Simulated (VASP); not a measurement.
# Si (I4/mmm) in VASP: notebook

Runs on Si. Level: PBE. Tasks: single point.

Program: VASP 6.6.1. These are calculated values, not measurements. Logs are shortened: lines on timing, memory, paths and dates and some standing lists are left out, and cuts for length are marked.

## Step 1: The crystal as given

It takes space group I4/mmm (No. 139, tetragonal). The conventional cell has a = 3.165 Å, b = 3.165 Å, c = 2.568 Å, α = 90.00°, β = 90.00°, γ = 90.00°. Around Si (site symmetry 4/mmm) lie 10 Si at 2.57 to 2.58 Å.

This isn't the form of Si at room conditions, which is diamond.

## Step 2: Single point, PBE

INCAR reads:

```
SYSTEM = Si
PREC = Accurate ; ENCUT = 520
EDIFF = 1E-7 ; ISMEAR = -1
SIGMA = 0.1 ; LREAL = .False.
LASPH = .True. ; NELM = 100
ALGO = Normal ; ISIF = 2
LWAVE = .False. ; LCHARG = .False.
GGA = PE ; NBANDS = 8
```

KPOINTS reads:

```
Automatic mesh
0
Gamma
  14 14 14
  0 0 0
```

POSCAR reads:

```
Si
1.0
   -1.5823192821      1.5823192821      1.2841380590
    1.5823192821     -1.5823192821      1.2841380590
    1.5823192821      1.5823192821     -1.2841380590
Si
1
Direct
    0.0000000000      0.0000000000      0.0000000000
```

Potentials or basis: VASP PAW PBE potentials, release 64 (Si).

The run is started by

```console
> cat potpaw_PBE.64/Si/POTCAR > POTCAR
> mpirun -np 1 vasp_std > vasp.out
```

OUTCAR:

```text
SYSTEM = Si
   PREC = Accurate
   ENCUT = 520
   EDIFF = 1E-7
   ISMEAR = -1
   LREAL = .False.
   LASPH = .True.
   NELM = 100
   ISIF = 2
   GGA = PE

 ion  position               nearest neighbor table
   1  0.000  0.000  0.000-

  LATTYP: Found a body centered tetragonal cell.
 ALAT       =     3.1646385642
 C/A-ratio  =     0.8115543263

  Lattice vectors:

 A1 = (  -1.5823192821,   1.5823192821,   1.2841380590)
 A2 = (   1.5823192821,  -1.5823192821,   1.2841380590)
 A3 = (   1.5823192821,   1.5823192821,  -1.2841380590)

Analysis of symmetry for initial positions (statically):
=====================================================================
 Subroutine PRICEL returns:
 Original cell was already a primitive cell.

 Routine SETGRP: Setting up the symmetry group for a
 body centered tetragonal supercell.

 Subroutine GETGRP returns: Found 16 space group operations
 (whereof 16 operations were pure point group operations)
 out of a pool of 16 trial point group operations.

The static configuration has the point symmetry D_4h.

Analysis of symmetry for dynamics (positions and initial velocities):
=====================================================================
 Subroutine PRICEL returns:
 Original cell was already a primitive cell.

 Routine SETGRP: Setting up the symmetry group for a
 body centered tetragonal supercell.

 Subroutine GETGRP returns: Found 16 space group operations
 (whereof 16 operations were pure point group operations)
 out of a pool of 16 trial point group operations.

The dynamic configuration has the point symmetry D_4h.

 Subroutine INISYM returns: Found 16 space group operations
 (whereof 16 operations are pure point group operations),
 and found     1 'primitive' translations

----------------------------------------------------------------------------------------

                                     Primitive cell

  volume of cell :      12.8606

  direct lattice vectors                    reciprocal lattice vectors
    -1.582319282  1.582319282  1.284138059     0.000000000  0.315991852  0.389366234
     1.582319282 -1.582319282  1.284138059     0.315991852  0.000000000  0.389366234
     1.582319282  1.582319282 -1.284138059     0.315991852  0.315991852  0.000000000

  length of vectors
     2.580015344  2.580015344  2.580015344     0.501454798  0.501454798  0.446879962

  position of ions in fractional coordinates (direct lattice)
     0.000000000  0.000000000  0.000000000

  ion indices of the primitive-cell ions
   primitive index   ion index
                 1           1
[... 70 lines left out ...]
   ENCUT  =  520.0 eV  38.22 Ry    6.18 a.u.   4.80  4.80  4.80*2*pi/ulx,y,z
   NELM   =    100;   NELMIN=  2; NELMDL= -5     # of ELM steps
   EDIFF  = 0.1E-06   stopping-criterion for ELM
   LREAL  =      F    real-space projection
   EDIFFG = 0.1E-05   stopping-criterion for IOM
   NSW    =      0    number of steps for IOM
   IBRION =     -1    ionic relax: 0-MD 1-quasi-New 2-CG
   NFREE  =      0    steps in history (QN), initial steepest desc. (CG)
   ISIF   =      2    stress and relaxation
   ISYM   =      2    0-nonsym 1-usesym 2-fastsym
   POTIM  = 0.5000    time-step for ionic-motion
   TEBEG  =    0.0;   TEEND  =   0.0 temperature during run
   PSTRESS=    0.0 pullay stress
   NELECT =       4.0000    total number of electrons
   NUPDOWN=      -1.0000    fix difference up-down
   EMIN   =  10.00;   EMAX   =-10.00  energy-range for DOS
   EFERMI =   0.00;   METHOD = LEGACY
   ISMEAR =    -1;   SIGMA  =   0.10  broadening in eV -4-tet -1-fermi 0-gaus
   EFERMI_NEDOS =   21; number of points for ismear=-14 and -15
   IALGO  =     38    algorithm
   IMIX   =      4    mixing-type and parameters
     AMIX     =   0.40;   BMIX     =  1.00
     AMIX_MAG =   1.60;   BMIX_MAG =  1.00
  volume/ion in A,a.u.               =      12.86        86.79
  Fermi-wavevector in a.u.,A,eV,Ry     =   1.109196  2.096076 16.739453  1.230315
  Thomas-Fermi vector in A             =   2.245732
   LORBIT       =      0    0 simple, 1 ext, 2 COOP (PROOUT), +10 PAW based schemes
   GGA     = PE    functional components
   LHFCALC =     F    Hartree Fock is set to
   AEXX    =    0.0000 exact exchange contribution
   IVDW    =     0    specifies the selected vdW correction
   LEPSILON=     F    determine dielectric tensor
   LRPA    =     F    only Hartree local field effects (RPA)
 non-spin polarized calculation
  energy-cutoff  :      520.00
  volume of cell :       12.86
 maximum number of plane-waves:       357
   NGX =  9   NGY =  9   NGZ =  9

 number of electron       4.0000000 magnetization

 Free energy of the ion-electron system (eV)
  ---------------------------------------------------
  ext. energy  EPLUGINS =         0.00000000
  ---------------------------------------------------
  free energy    TOTEN  =        -4.88202902 eV

  energy without entropy =       -4.86946982  energy(sigma->0) =       -4.87574942

 E-fermi :  11.7903     XC(G=0): -11.6668

 val. band max:       11.7887656253   @ k =  -0.2857  -0.3571   0.2857
 cond. band min:      11.7909667405   @ k =   0.2143   0.2143   0.0714
 fundamental gap:      0.0022011152
 Fermi energy:        11.7902931844

 k-point     1 :       0.0000    0.0000    0.0000
  band No.  band energies     occupation
      1      -3.8081      2.00000
      2      21.5058      0.00000
      3      22.8121      0.00000
      4      22.8121      0.00000
      5      25.1695      0.00000
      6      27.0999      0.00000
      7      27.5523      0.00000
      8      27.5523      0.00000
[... 243 lines left out ...]
 k-point    24 :       0.2857    0.1429    0.0000
  band No.  band energies     occupation
      1       1.6464      2.00000
      2      10.5707      1.99999
      3      14.3635      0.00000
      4      17.0312      0.00000
      5      22.2959      0.00000
      6      24.6708      0.00000
      7      27.5192      0.00000
      8      32.6710      0.00000

 [... further k-points ...]
[... 5 lines left out ...]
  --------------------------------------------------------------------------------------
  -------------------------------------------------------------------------------------
  Total        1.1051943      1.1051943      1.1532180      0.0000000     -0.0000000      0.0000000
  in kB      137.6858329    137.6858329    143.6686644      0.0000000     -0.0000000      0.0000000
  external PRESSURE =     139.6801101 kB  Pullay stress =       0.0000000 kB

 VOLUME and BASIS-vectors are now :
 -----------------------------------------------------------------------------
  energy-cutoff  :      520.00
  volume of cell :       12.86
      direct lattice vectors                 reciprocal lattice vectors
    -1.582319282  1.582319282  1.284138059     0.000000000  0.315991852  0.389366234
     1.582319282 -1.582319282  1.284138059     0.315991852  0.000000000  0.389366234
     1.582319282  1.582319282 -1.284138059     0.315991852  0.315991852  0.000000000

 POSITION                                       TOTAL-FORCE (eV/Angst)
 -----------------------------------------------------------------------------------
      0.00000      0.00000      0.00000        -0.000000      0.000000      0.000000
 -----------------------------------------------------------------------------------
    total drift:                                0.000000      0.000000     -0.000000

  FREE ENERGIE OF THE ION-ELECTRON SYSTEM (eV)
  ---------------------------------------------------
  free  energy   TOTEN  =        -4.8820290190 eV

  energy  without entropy=       -4.8694698177  energy(sigma->0) =       -4.87574942
```

OSZICAR:

```text
N       E                     dE             d eps       ncg     rms          rms(c)
DAV:   1    -0.232752570488E+01   -0.23275E+01   -0.18622E+03  4272   0.386E+02
DAV:   2    -0.489023082994E+01   -0.25627E+01   -0.24207E+01  5776   0.309E+01
DAV:   3    -0.490398319203E+01   -0.13752E-01   -0.13737E-01  4496   0.235E+00
DAV:   4    -0.490399452961E+01   -0.11338E-04   -0.11338E-04  6360   0.726E-02
DAV:   5    -0.490399453459E+01   -0.49846E-08   -0.41566E-08  4464   0.611E-04    0.342E+00
DAV:   6    -0.489023665076E+01    0.13758E-01   -0.33110E-03  4592   0.262E-01    0.191E+00
DAV:   7    -0.488206214974E+01    0.81745E-02   -0.70083E-03  4544   0.384E-01    0.158E-01
DAV:   8    -0.488202932194E+01    0.32828E-04   -0.30325E-05  6016   0.433E-02    0.831E-03
DAV:   9    -0.488202948036E+01   -0.15842E-06   -0.52808E-07  4624   0.398E-03    0.108E-03
DAV:  10    -0.488202904345E+01    0.43691E-06   -0.15562E-08  4760   0.695E-04    0.291E-04
DAV:  11    -0.488202901899E+01    0.24465E-07   -0.48521E-10  2424   0.163E-04
   1 F= -.48820290E+01 E0= -.48757494E+01  d E =-.125592E-01
```

stdout:

```text
POSCAR found type information on POSCAR Si
 POSCAR found :  1 types and       1 ions
 scaLAPACK will be used
 LDA part: xc-table for (Slater+PW92), standard interpolation
 POSCAR, INCAR and KPOINTS ok, starting setup
 FFT: planning ... GRIDC
 FFT: planning ... GRID_SOFT
 FFT: planning ... GRID
 WAVECAR not read
 entering main loop
```

Wall time 16 s (1 thread of Intel Xeon Platinum 8375C at 2.90GHz (Ice Lake), shared host); peak memory 0.13 GiB.

Results:

```yaml
Free_energy: -4.8820 eV
Pressure: 14.0 GPa
Band_gap_on_the_k_mesh: none (metal or under the smearing width)
```

Levels at points of the mesh, in eV from the Fermi level:
| k point | band 1 | band 2 | band 3 | band 4 | band 5 | band 6 | band 7 |
| --- | --- | --- | --- | --- | --- | --- | --- |
| (0.00, 0.00, 0.00) | -15.60 | 9.72 | 11.02 | 11.02 | 13.38 | 15.31 | 15.76 |
| (0.50, 0.00, 0.00) | -7.00 | -6.28 | 5.22 | 6.23 | 7.04 | 9.91 | 19.67 |
| (0.50, 0.50, 0.00) | -8.89 | -8.05 | 9.87 | 11.73 | 12.25 | 12.76 | 17.94 |
| (0.50, 0.50, 0.50) | -2.62 | -2.62 | -1.22 | 0.75 | 4.49 | 6.99 | 26.57 |

## Step 3: Single point, PBE

This run uses another cell than the first one, of 13.23 Å³/atom, 1.029 times its volume.

INCAR reads:

```
SYSTEM = Si
PREC = Accurate ; ENCUT = 520
EDIFF = 1E-6 ; ISMEAR = -1
SIGMA = 0.1 ; LREAL = .FALSE.
LASPH = .TRUE. ; NELM = 80
ALGO = Normal ; ISIF = 2
LWAVE = .FALSE. ; LCHARG = .FALSE.
GGA = PE ; NBANDS = 8
```

KPOINTS reads:

```
Automatic mesh
0
G
  14 14 14
  0 0 0
```

POSCAR reads:

```
Si
1.0
   -1.5974620135      1.5974620135      1.2964272082
    1.5974620135     -1.5974620135      1.2964272082
    1.5974620135      1.5974620135     -1.2964272082
Si
1
Direct
    0.0000000000      0.0000000000      0.0000000000
```

Potentials or basis: VASP PAW PBE potentials, release 64 (Si).

The run is started by

```console
> cat potpaw_PBE.64/Si/POTCAR > POTCAR
> mpirun -np 1 vasp_std > vasp.out
```

Wall time 13 s (1 thread of Intel Xeon Platinum 8375C at 2.90GHz (Ice Lake), shared host); peak memory 0.13 GiB.

The run converged. Its results:

```
Free energy            : -4.9097 eV
Pressure               : 9.9 GPa
Band gap on the k mesh : none (metal or under the smearing width)
```

Levels at points of the mesh, in eV from the Fermi level:
| k point | band 1 | band 2 | band 3 | band 4 | band 5 |
| --- | --- | --- | --- | --- | --- |
| (0.00, 0.00, 0.00) | -15.32 | 9.65 | 10.71 | 10.71 | 13.23 |
| (0.50, 0.00, 0.00) | -6.83 | -6.22 | 5.06 | 6.24 | 6.87 |
| (0.50, 0.50, 0.00) | -8.79 | -7.84 | 9.57 | 11.63 | 12.09 |
| (0.50, 0.50, 0.50) | -2.56 | -2.56 | -1.31 | 0.88 | 4.37 |

## Step 4: Single point, PBE

This run uses another cell than the first one, of 13.61 Å³/atom, 1.058 times its volume.

INCAR reads:

```
SYSTEM = Si
  PREC = Accurate
  ENCUT = 520
  EDIFF = 1E-6
  ISMEAR = -1
  SIGMA = 0.1
  LREAL = .False.
  LASPH = .True.
  NELM = 60
  ALGO = Normal
  ISIF = 2
  LWAVE = .False.
  LCHARG = .True.
  GGA = PE
  LELF = .True.
  LVHAR = .True.
  NBANDS = 8
```

KPOINTS reads:

```
Automatic mesh
0
Gamma
  14 14 14
  0 0 0
```

POSCAR reads:

```
Si
1.0
   -1.6123229787      1.6123229787      1.3084876888
    1.6123229787     -1.6123229787      1.3084876888
    1.6123229787      1.6123229787     -1.3084876888
Si
1
Direct
    0.0000000000      0.0000000000      0.0000000000
```

The run is started by

```console
> cat potpaw_PBE.64/Si/POTCAR > POTCAR
> mpirun -np 1 vasp_std > vasp.out
```

Run time: 16 s. Hardware: 1 thread of Intel Xeon Platinum 8375C at 2.90GHz (Ice Lake), shared host; peak memory 0.13 GiB.

The run converged. Its results:

| Item | Value |
| --- | --- |
| Free energy | -4.9285 eV |
| Pressure | 6.4 GPa |
| Band gap on the k mesh | none (metal or under the smearing width) |

Stress tensor (GPa, compression positive):
```
6.52 0.00 0.00
0.00 6.52 0.00
0.00 0.00 6.03
```

Levels at points of the mesh, in eV from the Fermi level:
| k point | band 1 | band 2 | band 3 | band 4 | band 5 | band 6 | band 7 |
| --- | --- | --- | --- | --- | --- | --- | --- |
| (0.00, 0.00, 0.00) | -15.05 | 9.59 | 10.41 | 10.41 | 13.10 | 14.34 | 15.39 |
| (0.50, 0.00, 0.00) | -6.67 | -6.17 | 4.91 | 6.25 | 6.71 | 9.48 | 19.04 |
| (0.50, 0.50, 0.00) | -8.69 | -7.65 | 9.30 | 11.54 | 11.93 | 12.06 | 17.48 |
| (0.50, 0.50, 0.50) | -2.50 | -2.50 | -1.41 | 1.00 | 4.25 | 6.67 | 25.72 |

## Step 5: Single point, PBE

This run uses another cell than the first one, of 13.98 Å³/atom, 1.087 times its volume.

INCAR reads:

```
SYSTEM = Si
ALGO = Normal ; EDIFF = 1E-6
ENCUT = 520 ; GGA = PE
ISIF = 2 ; ISMEAR = -1
LASPH = .TRUE. ; LCHARG = .FALSE.
LREAL = .FALSE. ; LWAVE = .FALSE.
NBANDS = 8 ; NELM = 60
PREC = Accurate ; SIGMA = 0.1
```

KPOINTS reads:

```
k-points
0
G
  14 14 14
  0 0 0
```

POSCAR reads:

```
Si
1.0
   -1.6269149300      1.6269149300      1.3203298500
    1.6269149300     -1.6269149300      1.3203298500
    1.6269149300      1.6269149300     -1.3203298500
Si
1
Direct
    0.0000000000      0.0000000000      0.0000000000
```

The run is started by

```console
> cat potpaw_PBE.64/Si/POTCAR > POTCAR
> mpirun -np 1 vasp_std > vasp.out
```

It took 18 s on 1 thread of Intel Xeon Platinum 8375C at 2.90GHz (Ice Lake), shared host; peak memory 0.13 GiB.

The run converged. Its results:

```
Free energy            : -4.9397 eV
Pressure               : 3.4 GPa
Band gap on the k mesh : none (metal or under the smearing width)
```

Stress tensor (GPa, compression positive):
```
3.67 0.00 0.00
0.00 3.67 0.00
0.00 0.00 2.71
```

Levels at points of the mesh, in eV from the Fermi level:
```tsv
k point	band 1	band 2	band 3	band 4	band 5	band 6	band 7
(0.00, 0.00, 0.00)	-14.79	9.53	10.13	10.13	12.97	13.90	15.21
(0.50, 0.00, 0.00)	-6.51	-6.12	4.78	6.26	6.56	9.29	18.75
(0.50, 0.50, 0.00)	-8.59	-7.46	9.03	11.45	11.73	11.79	17.27
(0.50, 0.50, 0.50)	-2.45	-2.45	-1.50	1.12	4.15	6.54	25.32
```

[end of part 1 of 2]
